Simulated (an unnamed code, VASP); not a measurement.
# Cross-check of BeTe between VASP and the unnamed code

Wanted: the spread between two codes on one cell, functional and k mesh. The cell comes out of the VASP series on this material, whose earlier steps may have relaxed, scaled or displaced it; both programs get it as it stands.

Program: the unnamed code. Level of theory: plane waves, with VASP 6.6.1 beside it; relaxation of cell and atoms at PBE with D3(BJ). Results are calculated unless marked as measured.

### Step 1. The starting structure

It takes space group F-43m (No. 216, cubic). The conventional cell has a = 5.587 Å, b = 5.587 Å, c = 5.587 Å, α = 90.00°, β = 90.00°, γ = 90.00°. Te has 4 Be at 2.42 Å nearest. Be has 4 Te at 2.42 Å nearest. Farther neighbours and most contacts between anions are not listed.

### Step 2. The unnamed code: relaxation of cell and atoms, PBE with D3(BJ)

The unnamed code runs on its default PAW (the set named soft_2) files.

The relaxed volume is the usual yardstick between codes: its relative difference is about their pressure difference at one cell divided by the bulk modulus.

input.yaml

```yaml
crystal:
  lattice:
    - [0.0, 2.7935254476, 2.7935254476]
    - [2.7935254476, 0.0, 2.7935254476]
    - [2.7935254476, 2.7935254476, 0.0]
  atoms:
    - { symbol: Te, position: [0.25, 0.25, 0.25] }
    - { symbol: Be, position: [0.0, 0.0, 0.0] }
hamiltonian:
  xc: pbe
  pseudopotentials: { kind: paw }
  dispersion: d3bj
kpoints:
  mp_grid: { grid: [6, 6, 6] }
scf:
  occupations: { method: gaussian, width: 0.03 }
relax:
  f_tol: 0.01
  max_steps: 60
  cell: { stress_tol: 0.05 }
output:
  forces: true
  stress: true
```

Started as:

```sh
$ dft run input.yaml --threads 4 --pin off --max-ram 9216MiB --backend cpu --events-out ev --progress --plain --runs-dir out
```

Numbers of over 12 decimals in the logs are rounded to 6 here.

The log of the run:

```text
Engine: dft, x86_64-unknown-linux-gnu
Pseudopotentials: kind: paw
Pseudopotential: Te, paw, valence charge 16, recommended cutoff 420 eV (normal), Te.paw
Pseudopotential: Be, paw, valence charge 2, recommended cutoff 420 eV (normal), Be.paw
Functional definition: PBE
  parameter kappa = 0.804
  parameter beta = 0.066725
  exchange = pbe_x(kappa = kappa, mu = beta*pi^2/3)
  correlation = pbe_c(beta = beta)
Crystal: 2 atoms, lattice volume = 43.600 Å³
Basis set: ecut = 420 eV, 869 PW (Γ), exchange–correlation on 54×54×54 points (8 copies of the dense FFT grid, shifted against one another)
Bands: 13, of which v1, the nominal top of the filled ones, is band 9 counted from 1 (8 counted from 0)
Symmetry: 24 space group operations
Space group: F-43m (ITA 216), of the structure as read, at distance tolerance 3.5e-5 Å
k-points: 16 of 216 (time reversal used)
Non-local potential: Te, projectors of the file, l = 0: 2, l = 1: 2, l = 2: 2, l = 3: 2
Non-local potential: Be, projectors of the file, l = 0: 2, l = 1: 2, l = 2: 1
PAW form: soft (Blöchl's): semilocal exchange-correlation on the pseudo side does not see the compensation charge
PAW one-centre angular grid: Te, 590 points (default); XC on 64 Gauss nodes
PAW one-centre angular grid: Be, 110 points (default); XC on 64 Gauss nodes
Initial density: superposition of atomic densities (neutral atoms: chi_scale 0, normalization atom), corrected by the library's trained network
Initial wavefunctions: pseudopotential atomic-orbital guess
Functional: x = pbe(κ = 0.804, μ = 0.219515), c = pbe(β = 0.066725)
SCF iter   1: F=—  HF=-7074.119713 eV  |F-HF|=—  |Δ(HF+E_count)|=         —  Δρ=5.69e-4  dr2=1.91e-4  ethr=1.77e-3  ⟨swp⟩=6.6  Hψ=1334  notcnv=0
preconditioner: auto → none  [insulator: Δε(μ)=1.930 eV  Ē_g=10.429 eV  σ=0.030 eV  W_gap=1.00  n_scr=14 (ndim 8)  ℏωp=15.9 eV  f_vac=0.009  D(μ)=0.00/eV (n_scr^D=0)  ε∞_Penn≈3.3]
SCF iter   2: F=—  HF=-7074.119495 eV  |F-HF|=—  |Δ(HF+E_count)|=   2.19e-4  Δρ=4.40e-4  dr2=1.39e-4  ethr=1.06e-6  ⟨swp⟩=2.1  Hψ=517  notcnv=0
SCF iter   3: F=—  HF=-7074.119456 eV  |F-HF|=—  |Δ(HF+E_count)|=   3.91e-5  Δρ=2.37e-4  dr2=2.65e-5  ethr=7.70e-7  ⟨swp⟩=2.1  Hψ=269  notcnv=0
SCF iter   4: F=—  HF=-7074.119493 eV  |F-HF|=—  |Δ(HF+E_count)|=   3.69e-5  Δρ=1.16e-4  dr2=9.03e-6  ethr=1.47e-7  ⟨swp⟩=2.0  Hψ=352  notcnv=0
SCF iter   5: F=—  HF=-7074.119496 eV  |F-HF|=—  |Δ(HF+E_count)|=   3.11e-6  Δρ=8.91e-5  dr2=6.61e-6  ethr=5.02e-8  ⟨swp⟩=1.0  Hψ=208  notcnv=0
SCF iter   6: F=—  HF=-7074.119494 eV  |F-HF|=—  |Δ(HF+E_count)|=   2.08e-6  Δρ=2.31e-5  dr2=4.55e-7  ethr=3.67e-8  ⟨swp⟩=2.5  Hψ=289  notcnv=0
SCF iter   7: F=-7074.119494 eV  HF=-7074.119494 eV  |F-HF|=6.74e-8  |Δ(HF+E_count)|=   1.37e-7  Δρ=9.58e-6  dr2=7.80e-8  ethr=5.56e-10  ⟨swp⟩=3.1  Hψ=754  notcnv=0
SCF 1 converged in 7 iterations: F = -7074.119494 eV  dr2 = 7.80e-8
  greatest PAW one-centre occupation: 0.998 electrons in one spin orbital (limit 2), on the Te atom at site 0 (counted from 0), in its partial waves of l = 2
relax step   1: F+E_penalty+E_count = -7074.11949353 eV  Δ(F+E_penalty+E_count) = +0.000e0 eV  max|allowed force component| = 1.353e-16 eV/Å  Δτ_max = 0.0000 Å  P = -0.155 GPa  Ω = 43.600 Å³  (7 SCF iters, dr2 threshold 1.00e-7 eV, accepted)
[...]
relax step   2: F+E_penalty+E_count = -7074.11956388 eV  Δ(F+E_penalty+E_count) = -7.034e-5 eV  max|allowed force component| = 2.891e-17 eV/Å  Δτ_max = 0.0000 Å  P = +0.054 GPa  Ω = 43.452 Å³  energy of the carried Pulay correction = +2.303e-5 eV  (4 SCF iters, dr2 threshold 6.00e-8 eV, accepted)
[...]
relax step   3: F+E_penalty+E_count = -7074.11956426 eV  Δ(F+E_penalty+E_count) = -3.864e-7 eV  max|allowed force component| = 3.527e-17 eV/Å  Δτ_max = 0.0000 Å  P = -0.001 GPa  Ω = 43.491 Å³  energy of the carried Pulay correction = +1.707e-5 eV  (4 SCF iters, dr2 threshold 7.33e-9 eV, accepted)
[...]
relax step   4: F+E_penalty+E_count = -7074.11956242 eV  Δ(F+E_penalty+E_count) = +1.845e-6 eV  max|allowed force component| = 3.816e-17 eV/Å  Δτ_max = 0.0000 Å  P = -0.001 GPa  Ω = 43.491 Å³  stress off target by 8.11e-4 GPa  SCF on the basis re-selected at this cell (its energy is not comparable with the rows above)  (4 SCF iters)
basis re-selected at this cell: Δ(F+E_penalty+E_count) = +1.845e-6 eV, ΔP = -0.000 GPa vs the last step (what re-selecting the basis moved, of the pressure what is left beyond the Pulay correction that the steps carried, after the strain that the cell walked since its last selection, with what the two solves' SCF thresholds leave and, on support functions, any second-order correction that the steps lacked; it is no m [...]
SCF converged after 4 iterations
Free energy (F): -7074.119562 eV
Harris-Foulkes:  -7074.119562 eV  (|F-HF|=1.27e-11)
Internal energy: -7074.119562 eV  (E = F + TS)
E sigma→0 (E₀):  -7074.119562 eV
Fermi energy:    8.735847 eV
--- Per-component energies (eV) ---
  E_band       = -262.751297
  E_kinetic    = 200.598833
  E_local      = -1346.856400  (includes V_loc(G=0)·N_el)
  E_nonlocal   = -304.997780
  E_hartree    = 847.992834
  E_xc         = -143.684730
  E_vxc        = -124.561937  (∫ρ·V_xc dr)
  E_paw        = -4722.822898  (= ΣΔE_a)
  E_vpaw       = -382.919389  (= ΣTr[D̂ρ^β])
  E_aug_tail   = -0.000166  (compensation charges beyond the density's cutoff)
  E_ewald      = -1603.652837
  E_disp       = -0.696420  (pairwise vdW)
  E_smearing   = -0.000000  (= −TS)
  E_closure    = 0.000000  (closes the sum)
  Σ components = -7074.119562   (vs F -7074.119562, Δ=0.00e0)
--- Forces (eV/Å), atoms counted from 1 ---
  atom   1  Te    -0.00000000    -0.00000000    -0.00000000
  atom   2  Be     0.00000000    -0.00000000    -0.00000000
  max |Σ_I F_I| component: 9.02e-17 eV/Å
--- Stress (GPa, compression-positive) ---
       -0.000811      -0.000000      -0.000000
       -0.000000      -0.000811       0.000000
       -0.000000       0.000000      -0.000811
  P = ⅓ Tr σ = -0.0008 GPa (-0.008 kbar)
--- Relaxed structure (3 steps of the walk, 3 accepted, 1 SCFs on fresh bases) ---
  F+E_penalty+E_count = -7074.11956242 eV   max|allowed force component| = 3.816e-17 eV/Å   (the final SCF, on the basis selected at the relaxed cell)
  cell:  # Å, volume = 43.4905 Å³
    - [0, 2.791182, 2.791182]
    - [2.791182, 0, 2.791182]
    - [2.791182, 2.791182, 0]
  atoms:
    - { symbol: Te, position: [0.250000, 0.250000, 0.250000] }
    - { symbol: Be, position: [0, 0, 0] }
```

Wall time 1.1 s (4 threads of Intel Xeon Platinum 8488C (Sapphire Rapids), shared host); peak memory 0.35 GiB; 3.3 s of CPU time.

### Step 3. VASP: relaxation of cell and atoms, PBE with D3(BJ)

The same cell, functional, mesh and smearing now go to VASP, with its own data sets and cutoff.

Lines of VASP's logs that name or quote its potential files are left out.

INCAR

```
SYSTEM = BeTe
PREC = Accurate
ENCUT = 450
EDIFF = 1E-06
NELM = 100
ISMEAR = 0
SIGMA = 0.03
LREAL = .FALSE.
ALGO = Normal
GGA = PE
IVDW = 12
NBANDS = 10
LORBIT = 11
LWAVE = .FALSE.
LCHARG = .FALSE.
KPAR = 2
IBRION = 2
NSW = 50
ISIF = 3
EDIFFG = -0.004
```

POSCAR

```
BeTe
1.0
    0.0000000000      2.7935254476      2.7935254476
    2.7935254476      0.0000000000      2.7935254476
    2.7935254476      2.7935254476      0.0000000000
Te Be
1 1
Direct
    0.2500000000      0.2500000000      0.2500000000
    0.0000000000      0.0000000000      0.0000000000
```

KPOINTS

```
Automatic mesh
0
Gamma
6 6 6
0 0 0
```

PAW data sets: Te and Be (PBE family, release 64).

Started as:

```sh
$ mpirun -np 2 vasp_std
```

The log of the run:

```text
[banner, memory and clock lines left out]
running    2 mpi-ranks, on    1 nodes
 distrk:  each k-point on    1 cores,    2 groups
 distr:  one band on    1 cores,    1 groups

 POSCAR found type information on POSCAR TeBe
 POSCAR found :  2 types and       2 ions
 LDA part: xc-table for (Slater+PW92), standard interpolation
 POSCAR, INCAR and KPOINTS ok, starting setup
 FFT: planning ... GRIDC
 FFT: planning ... GRID_SOFT
 FFT: planning ... GRID
 WAVECAR not read
 entering main loop
       N       E                     dE             d eps       ncg     rms          rms(c)
DAV:   1     0.158050961898E+02    0.15805E+02   -0.30399E+03   320   0.576E+02
DAV:   2    -0.697107679242E+01   -0.22776E+02   -0.22056E+02   436   0.856E+01
DAV:   3    -0.774793751295E+01   -0.77686E+00   -0.77620E+00   432   0.185E+01
DAV:   4    -0.775559458874E+01   -0.76571E-02   -0.76562E-02   374   0.200E+00
DAV:   5    -0.775576827930E+01   -0.17369E-03   -0.17369E-03   438   0.277E-01    0.427E+00
DAV:   6    -0.763528844851E+01    0.12048E+00   -0.15047E-01   368   0.170E+00    0.254E+00
DAV:   7    -0.760063051843E+01    0.34658E-01   -0.11439E-01   376   0.160E+00    0.531E-01
DAV:   8    -0.760124785600E+01   -0.61734E-03   -0.66944E-03   360   0.508E-01    0.835E-02
DAV:   9    -0.760149303893E+01   -0.24518E-03   -0.35649E-04   390   0.121E-01    0.311E-02
DAV:  10    -0.760155163121E+01   -0.58592E-04   -0.77519E-05   364   0.482E-02    0.158E-02
DAV:  11    -0.760155427168E+01   -0.26405E-05   -0.28525E-06   440   0.102E-02    0.110E-02
DAV:  12    -0.760155675175E+01   -0.24801E-05   -0.56778E-06   350   0.148E-02    0.790E-03
DAV:  13    -0.760155682914E+01   -0.77394E-07   -0.49521E-08   230   0.171E-03
   1 F= -.82959479E+01 E0= -.82959479E+01  d E =-.829595E+01
 curvature:   0.00 expect dE= 0.000E+00 dE for cont linesearch  0.000E+00
 trial: gam= 0.00000 g(F)=  0.138E-46 g(S)=  0.685E-06 ort = 0.000E+00 (trialstep = 0.100E+01)
 search vector abs. value=  0.685E-06
 reached required accuracy - stopping structural energy minimisation
```

From OUTCAR (step 3):

```text
ion  position               nearest neighbor table
   1  0.250  0.250  0.250-   2 2.42   2 2.42   2 2.42   2 2.42
   2  0.000  0.000  0.000-   1 2.42   1 2.42   1 2.42   1 2.42

  LATTYP: Found a face centered cubic cell.
 ALAT       =     5.5870508952

 Subroutine GETGRP returns: Found 24 space group operations
 (whereof 24 operations were pure point group operations)

The static configuration has the point symmetry T_d .

 Found     16 irreducible k-points:

   k-points           NKPTS =     16   k-points in BZ     NKDIM =     16   number of bands    NBANDS=     10

   dimension x,y,z NGX =    28 NGY =   28 NGZ =   28
   dimension x,y,z NGXF=    56 NGYF=   56 NGZF=   56

   ENCUT  =  450.0 eV  33.07 Ry    5.75 a.u.   6.83  6.83  6.83*2*pi/ulx,y,z

   NELECT =       8.0000    total number of electrons

 k-points in reciprocal lattice and weights: Automatic mesh
   0.00000000  0.00000000  0.00000000       0.005
   0.16666667  0.00000000  0.00000000       0.037
   0.33333333  0.00000000  0.00000000       0.037
   0.50000000  0.00000000  0.00000000       0.019
   0.16666667  0.16666667  0.00000000       0.028
   0.33333333  0.16666667  0.00000000       0.111
   0.50000000  0.16666667  0.00000000       0.111
  -0.33333333  0.16666667  0.00000000       0.111
  -0.16666667  0.16666667  0.00000000       0.056
[...]
-0.33333333  0.33333333  0.16666667       0.111
  -0.33333333  0.50000000  0.16666667       0.056

 average (electrostatic) potential at core
       1 -88.5408       2 -34.5094

 E-fermi :   5.5150

 k-point     1 :       0.0000    0.0000    0.0000
  band No.  band energies     occupation
      1      -7.0871      2.00000
      2       5.3721      2.00000
      3       5.3721      2.00000
      4       5.3721      2.00000
      5       8.9575      0.00000
      6       8.9575      0.00000
      7       8.9575      0.00000
      8       9.3702      0.00000
      9      13.7224      0.00000
    ...

 k-point     2 :       0.1667    0.0000    0.0000
  band No.  band energies     occupation
      1      -6.8188      2.00000
      2       3.3306      2.00000
      3       4.9763      2.00000
      4       4.9763      2.00000
      5       8.8839      0.00000
      6       9.5180      0.00000
      7       9.5180      0.00000
      8      11.2967      0.00000
      9      14.3416      0.00000
    ...

 k-point     3 :       0.3333    0.0000    0.0000
  band No.  band energies     occupation
      1      -6.1440      2.00000
      2       0.7997      2.00000
      3       4.4165      2.00000
      4       4.4165      2.00000
      5       8.6166      0.00000
      6       9.9813      0.00000
      7       9.9813      0.00000
      8      13.1857      0.00000
      9      14.8333      0.00000
    ...

 Edisp (eV)   -0.69439

  Total       0.00308     0.00308     0.00308     0.00000     0.00000    -0.00000
  in kB       0.11309     0.11309     0.11309     0.00000     0.00000    -0.00000
  external pressure =        0.11 kB  Pullay stress =        0.00 kB

  energy-cutoff  :      450.00
  volume of cell :       43.60
      direct lattice vectors                 reciprocal lattice vectors
     0.000000000  2.793525448  2.793525448    -0.178985303  0.178985303  0.178985303
     2.793525448  0.000000000  2.793525448     0.178985303 -0.178985303  0.178985303
     2.793525448  2.793525448  0.000000000     0.178985303  0.178985303 -0.178985303

 POSITION                                       TOTAL-FORCE (eV/Angst)
 -----------------------------------------------------------------------------------
      1.39676      1.39676      1.39676        -0.000000     -0.000000     -0.000000
      0.00000      0.00000      0.00000         0.000000      0.000000      0.000000
 -----------------------------------------------------------------------------------
    total drift:                                0.000000      0.000000      0.000000

  FREE ENERGIE OF THE ION-ELECTRON SYSTEM (eV)
  ---------------------------------------------------
  free  energy   TOTEN  =        -8.2959478511 eV

  energy  without entropy=       -8.2959478511  energy(sigma->0) =       -8.29594785

 reached required accuracy - stopping structural energy minimisation

 total charge
# of ion       s       p       d       tot
------------------------------------------
    1        1.331   2.155   0.035   3.521
    2        0.379   0.592   0.000   0.971
--------------------------------------------------
tot          1.709   2.747   0.035   4.491

[... 3 further parts left out ...]
```

The gap is read on the k-mesh alone, so it is an upper bound where the band edges lie off the mesh. The run keeps the 24 symmetry operations of its start, so it cannot find a distortion of lower symmetry.

### Step 4. Side by side

Known differences besides the PAW data sets themselves: both relaxations stop at a tolerance, which leaves soft axes loose, and VASP keeps its plane-wave basis; the data sets hold 18 valence electrons in the unnamed code (default PAW (the set named soft_2) files) and 8 in VASP; the cutoff is 420 eV in the unnamed code and 450 eV in VASP; VASP leaves aspherical gradient terms in its spheres out (LASPH is not set), the unnamed code keeps them; the unnamed code adds a Pulay correction to the stress that steers its cell, VASP none. Total energies have different zeros and are not compared.

Compared:

```
                                         quantity  unnamed  VASP  difference
                                      volume (Å³)   43.49  43.60     -0.25 %
edge a after relaxation, in the typed setting (Å)   3.947  3.951     -0.08 %
```

The walks stopped with 0.00 GPa left in the unnamed code and 0.01 GPa in VASP; each walk ends within a tolerance, so the volume difference is uncertain by about these residues over the bulk modulus, most in soft cells.

### Step 5. Outcome

| Item | Value |
| --- | --- |
| difference in volume (relaxation of cell and atoms, PBE with D3(BJ)) | -0.25 % |

The difference in volume is -0.25 % (relaxation of cell and atoms, PBE with D3(BJ)), within the 1.2 % picked in this series as the mark of a large difference, as far as the stopping tolerances let one tell. Differences of this kind measure data sets and numerical settings, not the functional's error against experiment.

[Lines on the potential files, build, host, timing and source positions are cut from VASP's logs without a mark.]

[Logs are printed without paths, hosts, clocks, repeated set-up lines and the standing remarks that a program may print on its own settings, such as how far it seeks lower states.]

[Hosts, paths, dates, database ids (printed as entryN), source tags and the programs' standing remarks are cut or masked in the printed files.]
